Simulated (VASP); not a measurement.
# ZnFeF6 (R-3) in VASP: single point with PBEsol+U

Aim: the single point of ZnFeF6 with PBEsol+U.

Everything below comes from runs of VASP 6.6.1. Logs are shortened: lines on timing, memory, paths and dates and some standing lists are left out, and cuts for length are marked.

## (1) The cell of the first run

It takes space group R-3 (No. 148, trigonal). Conventional cell: a = 5.185 Å, b = 5.185 Å, c = 12.677 Å, α = 90.00°, β = 90.00°, γ = 120.00°. Within 2.6 Å of Zn (site symmetry -3) lie 6 F at 1.95 Å. Within 2.4 Å of Fe (site symmetry -3) lie 6 F at 1.82 Å. Within 2.4 Å of F (site symmetry 1) lie 1 Fe at 1.82 Å and 1 Zn at 1.95 Å.

## (2) Single point, PBEsol+U, collinear spin

File INCAR:

```
SYSTEM = ZnFeF6
  ALGO = Normal
  EDIFF = 1E-6
  ENCUT = 520
  GGA = PS
  ISIF = 2
  ISMEAR = -1
  ISPIN = 2
  LASPH = .True.
  LCHARG = .True.
  LDAU = .True.
  LDAUJ = 0 0 0
  LDAUL = -1 2 -1
  LDAUPRINT = 1
  LDAUTYPE = 2
  LDAUU = 0 2.7 0
  LELF = .True.
  LMAXMIX = 4
  LORBIT = 11
  LREAL = .False.
  LVHAR = .True.
  LWAVE = .False.
  MAGMOM = -0.07 3.66 0.06 0.06 0.06 0.06 0.06 0.06
  NBANDS = 45
  NELM = 150
  PREC = Accurate
  SIGMA = 0.1
```

File KPOINTS:

```
k-points
0
Gamma
  6 6 6
  0 0 0
```

File POSCAR:

```
ZnFeF6
1.0
    2.5926212400      1.4968505700      4.2256614800
   -2.5926212400      1.4968505700      4.2256614800
    0.0000000000     -2.9937011400      4.2256614800
Zn Fe F
1 1 6
Direct
    0.5000000000      0.5000000000      0.5000000000
    0.0000000000      0.0000000000      0.0000000000
    0.3267196700      0.7599567900      0.1552151900
    0.1552151900      0.3267196700      0.7599567900
    0.2400432100      0.8447848100      0.6732803300
    0.8447848100      0.6732803300      0.2400432100
    0.6732803300      0.2400432100      0.8447848100
    0.7599567900      0.1552151900      0.3267196700
```

Potentials or basis: VASP PAW PBE potentials, release 64 (Zn, Fe, F).

On the command line:

```
$ cat potpaw_PBE.64/Zn/POTCAR potpaw_PBE.64/Fe/POTCAR potpaw_PBE.64/F/POTCAR > POTCAR
$ mpirun -np 1 vasp_std > vasp.out
```

OUTCAR:

```text
SYSTEM = ZnFeF6
   EDIFF = 1E-6
   ENCUT = 520
   GGA = PS
   ISIF = 2
   ISMEAR = -1
   ISPIN = 2
   LASPH = .True.
   LORBIT = 11
   LREAL = .False.
   NELM = 150
   PREC = Accurate

 ion  position               nearest neighbor table
   1  0.500  0.500  0.500-   4 1.95   6 1.95   3 1.95   7 1.95   5 1.95   8 1.95
   2  0.000  0.000  0.000-   4 1.82   6 1.82   5 1.82   8 1.82   7 1.82   3 1.82
   3  0.327  0.760  0.155-   2 1.82   1 1.95
   4  0.155  0.327  0.760-   2 1.82   1 1.95
   5  0.240  0.845  0.673-   2 1.82   1 1.95
   6  0.845  0.673  0.240-   2 1.82   1 1.95
   7  0.673  0.240  0.845-   2 1.82   1 1.95
   8  0.760  0.155  0.327-   2 1.82   1 1.95

  LATTYP: Found a trigonal (rhomboedric) cell.
 ALAT       =     5.1786544069
 COS(alpha) =     0.4987270316

  Lattice vectors:

 A1 = (   2.5926212400,   1.4968505700,   4.2256614800)
 A2 = (  -2.5926212400,   1.4968505700,   4.2256614800)
 A3 = (   0.0000000000,  -2.9937011400,   4.2256614800)

Analysis of symmetry for initial positions (statically):
=====================================================================
 Subroutine PRICEL returns:
 Original cell was already a primitive cell.

 Routine SETGRP: Setting up the symmetry group for a
 trigonal (rhombohedral) supercell.

 Subroutine GETGRP returns: Found  6 space group operations
 (whereof  6 operations were pure point group operations)
 out of a pool of 12 trial point group operations.

The static configuration has the point symmetry S_6 .

Analysis of symmetry for dynamics (positions and initial velocities):
=====================================================================
 Subroutine PRICEL returns:
 Original cell was already a primitive cell.

 Routine SETGRP: Setting up the symmetry group for a
 trigonal (rhombohedral) supercell.

 Subroutine GETGRP returns: Found  6 space group operations
 (whereof  6 operations were pure point group operations)
 out of a pool of 12 trial point group operations.

The dynamic configuration has the point symmetry S_6 .

Analysis of structural, dynamic, and magnetic symmetry:
=====================================================================
[... 194 lines left out ...]
  o =  0.9933  v = -0.6940 -0.6009  0.0000  0.0000 -0.3966  0.0000  0.0000  0.0000  0.0000  0.0000      0.0000  0.0000  0.0000  0.0000  0.0000  0.0000  0.0000  0.0000  0.0000  0.0000
  o =  0.9933  v =  0.3966  0.0000  0.0000  0.6009 -0.6940  0.0000  0.0000  0.0000  0.0000  0.0000      0.0000  0.0000  0.0000  0.0000  0.0000  0.0000  0.0000  0.0000  0.0000  0.0000

 number of electron      62.0000002 magnetization       3.9999339

 Free energy of the ion-electron system (eV)
  ---------------------------------------------------
  ext. energy  EPLUGINS =         0.00000000
  ---------------------------------------------------
  free energy    TOTEN  =       -36.77897582 eV

  energy without entropy =      -36.72017770  energy(sigma->0) =      -36.74957676

 E-fermi :  -1.5659     XC(G=0):  -9.6589

 val. band max:       -1.7040178351   @ k =   0.3333  -0.1667  -0.3333
 cond. band min:      -1.5525977923   @ k =  -0.3333   0.5000   0.3333
 fundamental gap:      0.1514200427
 Fermi energy:        -1.5659019772

 spin component 1

 k-point     1 :       0.0000    0.0000    0.0000
  band No.  band energies     occupation
      1     -24.1251      1.00000
      2     -23.2120      1.00000
      3     -23.2120      1.00000
      4     -23.1998      1.00000
      5     -23.1998      1.00000
      6     -23.1013      1.00000
[... 2201 lines left out ...]
     42      14.3437      0.00000
     43      14.6060      0.00000

 [... further k-points ...]

 [bands above 43 left out]

------------------------ aborting loop because EDIFF is reached ----------------------------------------

  FORCE on cell =-STRESS in cart. coord.  units (eV):
  Direction    XX          YY          ZZ          XY          YZ          ZX
  --------------------------------------------------------------------------------------
  -------------------------------------------------------------------------------------
  Total        3.4431953      3.4431953      4.6330965      0.0000013      0.0000000      0.0000000
  in kB       56.0671864     56.0671864     75.4429133      0.0000211      0.0000000      0.0000000
  external PRESSURE =      62.5257620 kB  Pullay stress =       0.0000000 kB

 VOLUME and BASIS-vectors are now :
 -----------------------------------------------------------------------------
  energy-cutoff  :      520.00
  volume of cell :       98.39
      direct lattice vectors                 reciprocal lattice vectors
     2.592621240  1.496850570  4.225661480     0.192855012  0.111344893  0.078883113
    -2.592621240  1.496850570  4.225661480    -0.192855012  0.111344893  0.078883113
     0.000000000 -2.993701140  4.225661480     0.000000000 -0.222689786  0.078883113

 POSITION                                       TOTAL-FORCE (eV/Angst)
 -----------------------------------------------------------------------------------
      0.00000      0.00000      6.33849        -0.000000      0.000000      0.000000
      0.00000      0.00000      0.00000        -0.000000      0.000000      0.000000
     -1.12322      1.16192      5.24781         0.259055      0.084423      0.228504
     -0.44465     -1.55370      5.24781        -0.202639      0.182137      0.228504
     -1.56787     -0.39177      7.42917         0.056415      0.266559     -0.228504
      0.44465      1.55370      7.42917         0.202639     -0.182137     -0.228504
      1.12322     -1.16192      7.42917        -0.259055     -0.084423     -0.228504
      1.56787      0.39177      5.24781        -0.056415     -0.266559      0.228504
 -----------------------------------------------------------------------------------
    total drift:                               -0.000000     -0.000000      0.000000

  FREE ENERGIE OF THE ION-ELECTRON SYSTEM (eV)
  ---------------------------------------------------
  free  energy   TOTEN  =       -36.7789758194 eV

  energy  without entropy=      -36.7201777002  energy(sigma->0) =      -36.74957676

 total charge

# of ion       s       p       d       tot
------------------------------------------
    1        0.374   0.450   9.904  10.728
    2        0.443   0.769   5.916   7.128
    3        1.739   4.341   0.000   6.081
    4        1.739   4.341   0.000   6.081
    5        1.739   4.341   0.000   6.081
    6        1.739   4.341   0.000   6.081
    7        1.739   4.341   0.000   6.081
    8        1.739   4.341   0.000   6.081
--------------------------------------------------
tot         11.253  27.268  15.820  54.341

 magnetization (x)

# of ion       s       p       d       tot
------------------------------------------
    1        0.016   0.011  -0.080  -0.053
    2        0.010   0.018   3.669   3.697
    3        0.003   0.042   0.000   0.045
    4        0.003   0.042   0.000   0.045
    5        0.003   0.042   0.000   0.045
    6        0.003   0.042   0.000   0.045
    7        0.003   0.042   0.000   0.045
    8        0.003   0.042   0.000   0.045
--------------------------------------------------
tot          0.047   0.281   3.589   3.918
```

Run time: 8 min. Hardware: 1 thread of Intel Xeon Platinum 8259CL at 2.50GHz (Skylake/Cascade Lake), shared host; peak memory 0.46 GiB.

What came out:

| Property | Result |
| --- | --- |
| Free energy | -36.7790 eV |
| Pressure | 6.3 GPa |
| Largest force | 0.356 eV/Å |
| Band gap on the k mesh | zero (filled and empty bands overlap) |
| Net moment | 4.00 μB per cell |
| Site moments | Zn -0.05; Fe +3.70; F +0.04 μB |
| Valence electrons inside the program's atomic spheres | Zn 10.73; Fe 7.13; F 6.08 |

Forces on the atoms (eV/Å):
```
Zn   0.000  0.000  0.000
Fe   0.000  0.000  0.000
F    0.259  0.084  0.229
F   -0.203  0.182  0.229
F    0.056  0.267 -0.229
F    0.203 -0.182 -0.229
F   -0.259 -0.084 -0.229
F   -0.056 -0.267  0.229
```

Stress tensor (GPa, compression positive):
```
5.61 0.00 0.00
0.00 5.61 0.00
0.00 0.00 7.54
```

Levels at points of the mesh, in eV from the Fermi level:
Spin up:
| k point | band 31 | band 32 | band 33 | band 34 | band 35 | band 36 |
| --- | --- | --- | --- | --- | --- | --- |
| (0.00, 0.00, 0.00) | -1.49 | -1.49 | 0.64 | 0.64 | 5.84 | 11.14 |
| (0.50, 0.00, 0.00) | -1.28 | -1.14 | -0.30 | -0.16 | 7.86 | 9.35 |
| (0.50, 0.50, 0.00) | -1.56 | -1.37 | -0.54 | 0.64 | 8.42 | 10.15 |
| (0.50, 0.50, 0.50) | -1.27 | -1.27 | -0.29 | -0.29 | 7.87 | 9.19 |
Spin down:
```tsv
k point	band 26	band 27	band 28	band 29	band 30	band 31	band 32	band 33
(0.00, 0.00, 0.00)	-1.85	-1.82	-1.35	-1.35	1.83	1.88	1.88	3.47
(0.50, 0.00, 0.00)	-1.74	-1.64	-1.29	-1.15	1.80	1.85	1.93	3.05
(0.50, 0.50, 0.00)	-1.88	-1.60	-1.45	-1.27	1.82	1.86	2.03	2.68
(0.50, 0.50, 0.50)	-1.85	-1.85	-1.29	-1.29	1.84	1.91	1.91	3.07
```

Eigenvalues of the final occupation matrices:
| site | spin | trace | eigenvalues |
| --- | --- | --- | --- |
| site 2 d | 1 | 4.81 | 0.92 0.92 0.99 0.99 0.99 |
| site 2 d | 2 | 1.14 | 0.14 0.14 0.15 0.35 0.35 |

Caveat: the cell stands under pressure; the PAW data sets were made with another functional, which shifts forces and pressure a little; a cell with one magnetic atom can't hold antiferromagnetic order, which such compounds often take.

The gap in the log of VASP goes by the Fermi energy; the results here count the filled bands.